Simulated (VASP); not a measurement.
# LuAgO2 (R-3m) in VASP: single point with PBEsol

Aim: the single point of LuAgO2 with PBEsol.

Everything below comes from runs of VASP 6.6.1. Logs are shortened: lines on timing, memory, paths and dates and some standing lists are left out, and cuts for length are marked.

## 1. The cell of the first run

Symmetry: R-3m, No. 166, trigonal system. Conventional cell: a = 3.391 Å, b = 3.391 Å, c = 18.489 Å, α = 90.00°, β = 90.00°, γ = 120.00°. Within 2.9 Å of Lu (site symmetry -3m) lie 6 O at 2.22 Å. Within 2.7 Å of Ag (site symmetry -3m) lie 2 O at 2.04 Å. Within 2.7 Å of O (site symmetry 3m) lie 1 Ag at 2.04 Å and 3 Lu at 2.22 Å.

## 2. Single point, PBEsol

Contents of INCAR:

```
ALGO = Normal ; EDIFF = 1E-6
ENCUT = 700 ; GGA = PS
GGA_COMPAT = False ; ISIF = 2
ISMEAR = -1 ; LASPH = True
LCHARG = True ; LELF = True
LREAL = False ; LVHAR = True
LWAVE = False ; NBANDS = 36
NELM = 120 ; PREC = Accurate
SIGMA = 0.05
```

Contents of KPOINTS:

```
k-points
0
Gamma
  12 12 12
```

Contents of POSCAR:

```
LuAgO2
1.0
    1.6956736351      0.9789976297      6.1631520433
   -1.6956736351      0.9789976297      6.1631520433
    0.0000000000     -1.9579952594      6.1631520433
Lu Ag O
1 1 2
Direct
    0.5000000000      0.5000000000      0.5000000000
    0.0000000000      0.0000000000      0.0000000000
    0.8894957859      0.8894957859      0.8894957859
    0.1105042141      0.1105042141      0.1105042141
```

Potentials or basis: VASP PAW PBE potentials, release 64 (Lu, Ag_sv_GW, O).

The run is started by

```sh
cat potpaw_PBE.64/Lu/POTCAR potpaw_PBE.64/Ag_sv_GW/POTCAR potpaw_PBE.64/O/POTCAR > POTCAR
mpirun -np 1 vasp_std > vasp.out
```

OUTCAR:

```text
EDIFF = 1E-6
   ENCUT = 700
   GGA = PS
   ISIF = 2
   ISMEAR = -1
   LASPH = True
   LREAL = False
   NELM = 120
   PREC = Accurate

 ion  position               nearest neighbor table
   1  0.500  0.500  0.500-   4 2.22   4 2.22   3 2.22   3 2.22   4 2.22   3 2.22
   2  0.000  0.000  0.000-   3 2.04   4 2.04
   3  0.889  0.889  0.889-   2 2.04   1 2.22   1 2.22   1 2.22
   4  0.111  0.111  0.111-   2 2.04   1 2.22   1 2.22   1 2.22

  LATTYP: Found a trigonal (rhomboedric) cell.
 ALAT       =     6.4666984269
 COS(alpha) =     0.8624852402

  Lattice vectors:

 A1 = (   1.6956736351,   0.9789976297,   6.1631520433)
 A2 = (  -1.6956736351,   0.9789976297,   6.1631520433)
 A3 = (   0.0000000000,  -1.9579952594,   6.1631520433)

Analysis of symmetry for initial positions (statically):
=====================================================================
 Subroutine PRICEL returns:
 Original cell was already a primitive cell.

 Routine SETGRP: Setting up the symmetry group for a
 trigonal (rhombohedral) supercell.

 Subroutine GETGRP returns: Found 12 space group operations
 (whereof 12 operations were pure point group operations)
 out of a pool of 12 trial point group operations.

The static configuration has the point symmetry D_3d.

Analysis of symmetry for dynamics (positions and initial velocities):
=====================================================================
 Subroutine PRICEL returns:
 Original cell was already a primitive cell.

 Routine SETGRP: Setting up the symmetry group for a
 trigonal (rhombohedral) supercell.

 Subroutine GETGRP returns: Found 12 space group operations
 (whereof 12 operations were pure point group operations)
 out of a pool of 12 trial point group operations.

The dynamic configuration has the point symmetry D_3d.

 Subroutine INISYM returns: Found 12 space group operations
 (whereof 12 operations are pure point group operations),
 and found     1 'primitive' translations

----------------------------------------------------------------------------------------

                                     Primitive cell

  volume of cell :      61.3872

  direct lattice vectors                    reciprocal lattice vectors
     1.695673635  0.978997630  6.163152043     0.294868063  0.170242155  0.054084879
    -1.695673635  0.978997630  6.163152043    -0.294868063  0.170242155  0.054084879
[... 82 lines left out ...]
   ICHARG =      2    charge: 1-file 2-atom 10-const
   ISPIN  =      1    spin polarized calculation?
   LNONCOLLINEAR =      F non collinear calculations
   LSORBIT =      F    spin-orbit coupling
   LASPH  =      T    aspherical Exc in radial PAW
   ENCUT  =  700.0 eV  51.45 Ry    7.17 a.u.  13.95 13.95 13.95*2*pi/ulx,y,z
   NELM   =    120;   NELMIN=  2; NELMDL= -5     # of ELM steps
   EDIFF  = 0.1E-05   stopping-criterion for ELM
   LREAL  =      F    real-space projection
   EDIFFG = 0.1E-04   stopping-criterion for IOM
   NSW    =      0    number of steps for IOM
   IBRION =     -1    ionic relax: 0-MD 1-quasi-New 2-CG
   NFREE  =      0    steps in history (QN), initial steepest desc. (CG)
   ISIF   =      2    stress and relaxation
   ISYM   =      2    0-nonsym 1-usesym 2-fastsym
   POTIM  = 0.5000    time-step for ionic-motion
   TEBEG  =    0.0;   TEEND  =   0.0 temperature during run
   PSTRESS=    0.0 pullay stress
   NELECT =      56.0000    total number of electrons
   NUPDOWN=      -1.0000    fix difference up-down
   EMIN   =  10.00;   EMAX   =-10.00  energy-range for DOS
   EFERMI =   0.00;   METHOD = LEGACY
   ISMEAR =    -1;   SIGMA  =   0.05  broadening in eV -4-tet -1-fermi 0-gaus
   EFERMI_NEDOS =   21; number of points for ismear=-14 and -15
   IALGO  =     38    algorithm
   IMIX   =      4    mixing-type and parameters
     AMIX     =   0.40;   BMIX     =  1.00
     AMIX_MAG =   1.60;   BMIX_MAG =  1.00
  volume/ion in A,a.u.               =      15.35       103.57
  Fermi-wavevector in a.u.,A,eV,Ry     =   1.587736  3.000385 34.298982  2.520904
  Thomas-Fermi vector in A             =   2.686847
   LORBIT       =      0    0 simple, 1 ext, 2 COOP (PROOUT), +10 PAW based schemes
   GGA     = PS    functional components
   LHFCALC =     F    Hartree Fock is set to
   AEXX    =    0.0000 exact exchange contribution
   IVDW    =     0    specifies the selected vdW correction
   LEPSILON=     F    determine dielectric tensor
   LRPA    =     F    only Hartree local field effects (RPA)
 non-spin polarized calculation
  energy-cutoff  :      700.00
  volume of cell :       61.39
 maximum number of plane-waves:      2613
   NGX = 27   NGY = 27   NGZ = 27

 number of electron      56.0000002 magnetization

 Free energy of the ion-electron system (eV)
  ---------------------------------------------------
  ext. energy  EPLUGINS =         0.00000000
  ---------------------------------------------------
  free energy    TOTEN  =       -25.69273640 eV

  energy without entropy =      -25.69273640  energy(sigma->0) =      -25.69273640

 E-fermi :   3.3328     XC(G=0): -11.2453

 val. band max:        2.1611417874   @ k =   0.5000  -0.0000  -0.0000
 cond. band min:       4.3074186062   @ k =   0.0000   0.0000   0.0000
 fundamental gap:      2.1462768188
 Fermi energy:         3.3328200010

 k-point     1 :       0.0000    0.0000    0.0000
  band No.  band energies     occupation
      1     -88.1075      2.00000
      2     -51.7030      2.00000
      3     -51.6016      2.00000
      4     -51.5654      2.00000
      5     -51.5654      2.00000
      6     -22.7027      2.00000
[... 925 lines left out ...]
     35      11.8561      0.00000
     36      12.6606      0.00000

 [... further k-points ...]
[... 5 lines left out ...]
  --------------------------------------------------------------------------------------
  -------------------------------------------------------------------------------------
  Total        0.2178489      0.2178489      0.1213724     -0.0000000     -0.0000000      0.0000000
  in kB        5.6857514      5.6857514      3.1677609     -0.0000000     -0.0000000      0.0000000
  external PRESSURE =       4.8464212 kB  Pullay stress =       0.0000000 kB

 VOLUME and BASIS-vectors are now :
 -----------------------------------------------------------------------------
  energy-cutoff  :      700.00
  volume of cell :       61.39
      direct lattice vectors                 reciprocal lattice vectors
     1.695673635  0.978997630  6.163152043     0.294868063  0.170242155  0.054084879
    -1.695673635  0.978997630  6.163152043    -0.294868063  0.170242155  0.054084879
     0.000000000 -1.957995259  6.163152043     0.000000000 -0.340484311  0.054084879

 POSITION                                       TOTAL-FORCE (eV/Angst)
 -----------------------------------------------------------------------------------
      0.00000      0.00000      9.24473         0.000000      0.000000     -0.000000
      0.00000      0.00000      0.00000         0.000000      0.000000     -0.000000
      0.00000      0.00000     16.44629         0.000000      0.000000      0.067633
      0.00000      0.00000      2.04316         0.000000     -0.000000     -0.067633
 -----------------------------------------------------------------------------------
    total drift:                               -0.000000     -0.000000      0.000000

  FREE ENERGIE OF THE ION-ELECTRON SYSTEM (eV)
  ---------------------------------------------------
  free  energy   TOTEN  =       -25.6927363962 eV

  energy  without entropy=      -25.6927363962  energy(sigma->0) =      -25.69273640
```

OSZICAR:

```text
N       E                     dE             d eps       ncg     rms          rms(c)
DAV:   1     0.756321176542E+03    0.75632E+03   -0.31154E+04 21012   0.574E+03
DAV:   2     0.872783337222E+02   -0.66904E+03   -0.63893E+03 15948   0.114E+03
DAV:   3    -0.223843004443E+02   -0.10966E+03   -0.10443E+03 18832   0.283E+02
DAV:   4    -0.333046834444E+02   -0.10920E+02   -0.10699E+02 20972   0.773E+01
DAV:   5    -0.340587828640E+02   -0.75410E+00   -0.74627E+00 22432   0.166E+01    0.203E+01
DAV:   6    -0.273291871096E+02    0.67296E+01   -0.97031E+01 21632   0.932E+01    0.119E+01
DAV:   7    -0.258112203704E+02    0.15180E+01   -0.78984E+00 20932   0.461E+01    0.591E+00
DAV:   8    -0.257260352167E+02    0.85185E-01   -0.19247E+00 24488   0.236E+01    0.197E+00
DAV:   9    -0.256951055329E+02    0.30930E-01   -0.19078E-01 26496   0.808E+00    0.810E-01
DAV:  10    -0.256931219884E+02    0.19835E-02   -0.83081E-02 23888   0.738E+00    0.414E-01
DAV:  11    -0.256926721359E+02    0.44985E-03   -0.15722E-02 23572   0.199E+00    0.984E-02
DAV:  12    -0.256926878199E+02   -0.15684E-04   -0.21508E-03 23852   0.860E-01    0.321E-02
DAV:  13    -0.256927339187E+02   -0.46099E-04   -0.28845E-04 23180   0.196E-01    0.147E-02
DAV:  14    -0.256927353124E+02   -0.13938E-05   -0.29909E-05 18632   0.489E-02    0.521E-03
DAV:  15    -0.256927363464E+02   -0.10340E-05   -0.21219E-06 12316   0.276E-02    0.212E-03
DAV:  16    -0.256927363962E+02   -0.49782E-07   -0.40194E-07  8716   0.419E-02
   1 F= -.25692736E+02 E0= -.25692736E+02  d E =-.112642E-10
```

stdout:

```text
POSCAR found type information on POSCAR LuAgO
 POSCAR found :  3 types and       4 ions
 scaLAPACK will be used
 -----------------------------------------------------------------------------
|                                                                             |
|                                                                             |
|     You enforced a specific xc type in the INCAR file but a different       |
|     I HOPE YOU KNOW WHAT YOU ARE DOING!                                     |
|                                                                             |
 -----------------------------------------------------------------------------

 LDA part: xc-table for (Slater+PW92), standard interpolation
 POSCAR, INCAR and KPOINTS ok, starting setup
 FFT: planning ... GRIDC
 FFT: planning ... GRID_SOFT
 FFT: planning ... GRID
 WAVECAR not read
 entering main loop
```

It took 42 min on 1 thread of Intel Xeon Platinum 8488C (Sapphire Rapids), shared host; peak memory 1 GiB.

Results:

* Free energy: -25.6927 eV
* Pressure: 0.5 GPa
* Largest force: 0.068 eV/Å
* Band gap on the k mesh: 2.15 eV (least direct gap 2.95 eV)

Forces in eV/Å, atoms in the order of the input:
```
Lu   0.000  0.000  0.000
Ag   0.000  0.000  0.000
O    0.000  0.000  0.068
O    0.000  0.000 -0.068
```

Stress tensor (GPa, compression positive):
```
0.57 0.00 0.00
0.00 0.57 0.00
0.00 0.00 0.32
```

Caveat: the PAW data sets were made with another functional, which shifts forces and pressure a little; spin-orbit coupling is left out, which moves the levels of the heavy elements.
